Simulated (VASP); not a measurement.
# NbAl2 (I4/mmm) in VASP: single point with PBEsol

Aim: the single point of NbAl2 with PBEsol.

Program: VASP 6.6.1. These are calculated values, not measurements. Logs are shortened: lines on timing, memory, paths and dates and some standing lists are left out, and cuts for length are marked.

## (1) The cell of the first run

It takes space group I4/mmm (No. 139, tetragonal). Conventional cell: a = 3.153 Å, b = 3.153 Å, c = 8.530 Å, α = 90.00°, β = 90.00°, γ = 90.00°. Within 3.4 Å of Al (site symmetry 4mm) lie 5 Nb at 2.61 to 2.91 Å and 9 Al at 2.71 to 3.15 Å. Nb (site symmetry 4/mmm) has 10 Al at 2.61 to 2.91 Å and 4 Nb at 3.15 Å within 3.4 Å.

## (2) Single point, PBEsol (Ru replaced by Nb, lengths x 1.028, strained)

INCAR reads:

```
PREC = Accurate
ENCUT = 520
EDIFF = 1E-6
ISMEAR = 0
SIGMA = 0.1
LREAL = F
LASPH = T
NELM = 100
ALGO = Normal
ISIF = 2
LWAVE = F
LCHARG = F
GGA = PS
NBANDS = 16
```

KPOINTS reads:

```
Automatic mesh
0
Gamma
  8 8 8
```

POSCAR reads:

```
NbAl2
1.0
   -1.5763819823      1.5763819823      4.2649872186
    1.5763819823     -1.5763819823      4.2649872186
    1.5763819823      1.5763819823     -4.2649872186
Al Nb
2 1
Direct
    0.6592021900      0.6592021900      0.0000000000
    0.3407978100      0.3407978100      0.0000000000
    0.0000000000      0.0000000000      0.0000000000
```

Potentials or basis: VASP PAW PBE potentials, release 64 (Al, Nb_sv).

Launch:

```
> cat potpaw_PBE.64/Al/POTCAR potpaw_PBE.64/Nb_sv/POTCAR > POTCAR
> mpirun -np 1 vasp_std > vasp.out
```

OUTCAR:

```text
PREC = Accurate
   ENCUT = 520
   EDIFF = 1E-6
   ISMEAR = 0
   LREAL = F
   LASPH = T
   NELM = 100
   ISIF = 2
   GGA = PS

 ion  position               nearest neighbor table
   1  0.659  0.659  0.000-   3 2.61   3 2.61   3 2.61   3 2.61   2 2.71   2 2.71   2 2.71   2 2.71
                             2 2.72   3 2.91
   2  0.341  0.341  0.000-   3 2.61   3 2.61   3 2.61   3 2.61   1 2.71   1 2.71   1 2.71   1 2.71
                             1 2.72   3 2.91
   3  0.000  0.000  0.000-   2 2.61   1 2.61   1 2.61   1 2.61   1 2.61   2 2.61   2 2.61   2 2.61
                             1 2.91   2 2.91

  LATTYP: Found a body centered tetragonal cell.
 ALAT       =     3.1527639646
 C/A-ratio  =     2.7055544065

  Lattice vectors:

 A1 = (  -1.5763819823,   1.5763819823,   4.2649872186)
 A2 = (   1.5763819823,  -1.5763819823,   4.2649872186)
 A3 = (   1.5763819823,   1.5763819823,  -4.2649872186)

Analysis of symmetry for initial positions (statically):
=====================================================================
 Subroutine PRICEL returns:
 Original cell was already a primitive cell.

 Routine SETGRP: Setting up the symmetry group for a
 body centered tetragonal supercell.

 Subroutine GETGRP returns: Found 16 space group operations
 (whereof 16 operations were pure point group operations)
 out of a pool of 16 trial point group operations.

The static configuration has the point symmetry D_4h.

Analysis of symmetry for dynamics (positions and initial velocities):
=====================================================================
 Subroutine PRICEL returns:
 Original cell was already a primitive cell.

 Routine SETGRP: Setting up the symmetry group for a
 body centered tetragonal supercell.

 Subroutine GETGRP returns: Found 16 space group operations
 (whereof 16 operations were pure point group operations)
 out of a pool of 16 trial point group operations.

The dynamic configuration has the point symmetry D_4h.

 Subroutine INISYM returns: Found 16 space group operations
 (whereof 16 operations are pure point group operations),
 and found     1 'primitive' translations

----------------------------------------------------------------------------------------

                                     Primitive cell

  volume of cell :      42.3936

  direct lattice vectors                    reciprocal lattice vectors
    -1.576381982  1.576381982  4.264987219     0.000000000  0.317182006  0.117233646
[... 90 lines left out ...]
   EDIFFG = 0.1E-04   stopping-criterion for IOM
   NSW    =      0    number of steps for IOM
   IBRION =     -1    ionic relax: 0-MD 1-quasi-New 2-CG
   NFREE  =      0    steps in history (QN), initial steepest desc. (CG)
   ISIF   =      2    stress and relaxation
   ISYM   =      2    0-nonsym 1-usesym 2-fastsym
   POTIM  = 0.5000    time-step for ionic-motion
   TEBEG  =    0.0;   TEEND  =   0.0 temperature during run
   PSTRESS=    0.0 pullay stress
   NELECT =      19.0000    total number of electrons
   NUPDOWN=      -1.0000    fix difference up-down
   EMIN   =  10.00;   EMAX   =-10.00  energy-range for DOS
   EFERMI =   0.00;   METHOD = LEGACY
   ISMEAR =     0;   SIGMA  =   0.10  broadening in eV -4-tet -1-fermi 0-gaus
   EFERMI_NEDOS =   21; number of points for ismear=-14 and -15
   IALGO  =     38    algorithm
   IMIX   =      4    mixing-type and parameters
     AMIX     =   0.40;   BMIX     =  1.00
     AMIX_MAG =   1.60;   BMIX_MAG =  1.00
  volume/ion in A,a.u.               =      14.13        95.36
  Fermi-wavevector in a.u.,A,eV,Ry     =   1.252831  2.367507 21.355506  1.569585
  Thomas-Fermi vector in A             =   2.386713
   LORBIT       =      0    0 simple, 1 ext, 2 COOP (PROOUT), +10 PAW based schemes
   GGA     = PS    functional components
   LHFCALC =     F    Hartree Fock is set to
   AEXX    =    0.0000 exact exchange contribution
   IVDW    =     0    specifies the selected vdW correction
   LEPSILON=     F    determine dielectric tensor
   LRPA    =     F    only Hartree local field effects (RPA)
 non-spin polarized calculation
 Gauss-broadening in eV      SIGMA  =   0.10
  energy-cutoff  :      520.00
  volume of cell :       42.39
 maximum number of plane-waves:      1164
   NGX = 17   NGY = 17   NGZ = 17

 number of electron      19.0000000 magnetization

 Free energy of the ion-electron system (eV)
  ---------------------------------------------------
  ext. energy  EPLUGINS =         0.00000000
  ---------------------------------------------------
  free energy    TOTEN  =       -18.69944237 eV

  energy without entropy =      -18.68231165  energy(sigma->0) =      -18.69087701

 E-fermi :  10.8749     XC(G=0): -11.9016

 val. band max:       10.8722488327   @ k =  -0.3750   0.2500  -0.0000
 cond. band min:      10.8779854708   @ k =   0.3750   0.1250   0.0000
 fundamental gap:      0.0057366381
 Fermi energy:        10.8748829151

 k-point     1 :       0.0000    0.0000    0.0000
  band No.  band energies     occupation
      1     -42.8926      2.00000
      2     -19.1720      2.00000
      3     -18.9150      2.00000
      4     -18.9150      2.00000
      5       0.5908      2.00000
      6       6.2911      2.00000
[... 433 lines left out ...]
      3     -19.0957      2.00000
      4     -19.0926      2.00000
      5       5.1355      2.00000
      6       5.1837      2.00000
[... 8 lines left out ...]
     15      16.8138      0.00000
     16      19.3248      0.00000

 [... further k-points ...]

------------------------ aborting loop because EDIFF is reached ----------------------------------------

  FORCE on cell =-STRESS in cart. coord.  units (eV):
  Direction    XX          YY          ZZ          XY          YZ          ZX
  --------------------------------------------------------------------------------------
  -------------------------------------------------------------------------------------
  Total        5.9152702      5.9152702      9.3859670      0.0000000      0.0000000      0.0000000
  in kB      223.5550692    223.5550692    354.7226770      0.0000000      0.0000000      0.0000000
  external PRESSURE =     267.2776051 kB  Pullay stress =       0.0000000 kB

 VOLUME and BASIS-vectors are now :
 -----------------------------------------------------------------------------
  energy-cutoff  :      520.00
  volume of cell :       42.39
      direct lattice vectors                 reciprocal lattice vectors
    -1.576381982  1.576381982  4.264987219     0.000000000  0.317182006  0.117233646
     1.576381982 -1.576381982  4.264987219     0.317182006  0.000000000  0.117233646
     1.576381982  1.576381982 -4.264987219     0.317182006  0.317182006  0.000000000

 POSITION                                       TOTAL-FORCE (eV/Angst)
 -----------------------------------------------------------------------------------
      0.00000      0.00000      5.62298         0.000000      0.000000      1.401713
      0.00000      0.00000      2.90700        -0.000000     -0.000000     -1.401713
      0.00000      0.00000      0.00000         0.000000      0.000000      0.000000
 -----------------------------------------------------------------------------------
    total drift:                                0.000000     -0.000000      0.000000

  FREE ENERGIE OF THE ION-ELECTRON SYSTEM (eV)
  ---------------------------------------------------
  free  energy   TOTEN  =       -18.6994423687 eV

  energy  without entropy=      -18.6823116523  energy(sigma->0) =      -18.69087701
```

OSZICAR:

```text
N       E                     dE             d eps       ncg     rms          rms(c)
DAV:   1     0.127119674286E+03    0.12712E+03   -0.91404E+03  1888   0.109E+03
DAV:   2    -0.130652141022E+02   -0.14018E+03   -0.13535E+03  2368   0.350E+02
DAV:   3    -0.191420977118E+02   -0.60769E+01   -0.59618E+01  3144   0.583E+01
DAV:   4    -0.193542660709E+02   -0.21217E+00   -0.21196E+00  2376   0.107E+01
DAV:   5    -0.193622990511E+02   -0.80330E-02   -0.80316E-02  3152   0.208E+00    0.963E+00
DAV:   6    -0.187777793089E+02    0.58452E+00   -0.17953E+00  3080   0.118E+01    0.341E+00
DAV:   7    -0.187116351347E+02    0.66144E-01   -0.19921E-01  2168   0.263E+00    0.161E+00
DAV:   8    -0.187006869359E+02    0.10948E-01   -0.37789E-02  3528   0.187E+00    0.579E-01
DAV:   9    -0.186994082456E+02    0.12787E-02   -0.61739E-03  2216   0.702E-01    0.144E-01
DAV:  10    -0.186994322675E+02   -0.24022E-04   -0.63564E-04  3064   0.203E-01    0.955E-02
DAV:  11    -0.186994431369E+02   -0.10869E-04   -0.48854E-05  2296   0.756E-02    0.252E-02
DAV:  12    -0.186994423687E+02    0.76818E-06   -0.21358E-06  2480   0.169E-02
   1 F= -.18699442E+02 E0= -.18690877E+02  d E =-.171307E-01
```

stdout:

```text
POSCAR found type information on POSCAR AlNb
 POSCAR found :  2 types and       3 ions
 scaLAPACK will be used
 -----------------------------------------------------------------------------
|                                                                             |
|                                                                             |
|     You enforced a specific xc type in the INCAR file but a different       |
|     I HOPE YOU KNOW WHAT YOU ARE DOING!                                     |
|                                                                             |
 -----------------------------------------------------------------------------

 LDA part: xc-table for (Slater+PW92), standard interpolation
 POSCAR, INCAR and KPOINTS ok, starting setup
 FFT: planning ... GRIDC
 FFT: planning ... GRID_SOFT
 FFT: planning ... GRID
 WAVECAR not read
 entering main loop
```

It took 2 min on 1 thread of AMD EPYC 7R43 (Zen 3), shared host; peak memory 0.17 GiB.

Results:

```yaml
Free_energy: -18.6994 eV
Pressure: 26.7 GPa
Largest_force: 1.402 eV/Å
Band_gap_on_the_k_mesh: zero (an odd number of electrons rules out a gap without spin polarisation)
```

Forces in eV/Å, atoms in the order of the input:
```
Al   0.000  0.000  1.402
Al   0.000  0.000 -1.402
Nb   0.000  0.000  0.000
```

Caveat: the cell differs from its parent crystal (Ru replaced by Nb, lengths x 1.028, strained); the stress differs between the axes, so the cell is off its rest shape; the PAW data sets were made with another functional, which shifts forces and pressure a little.
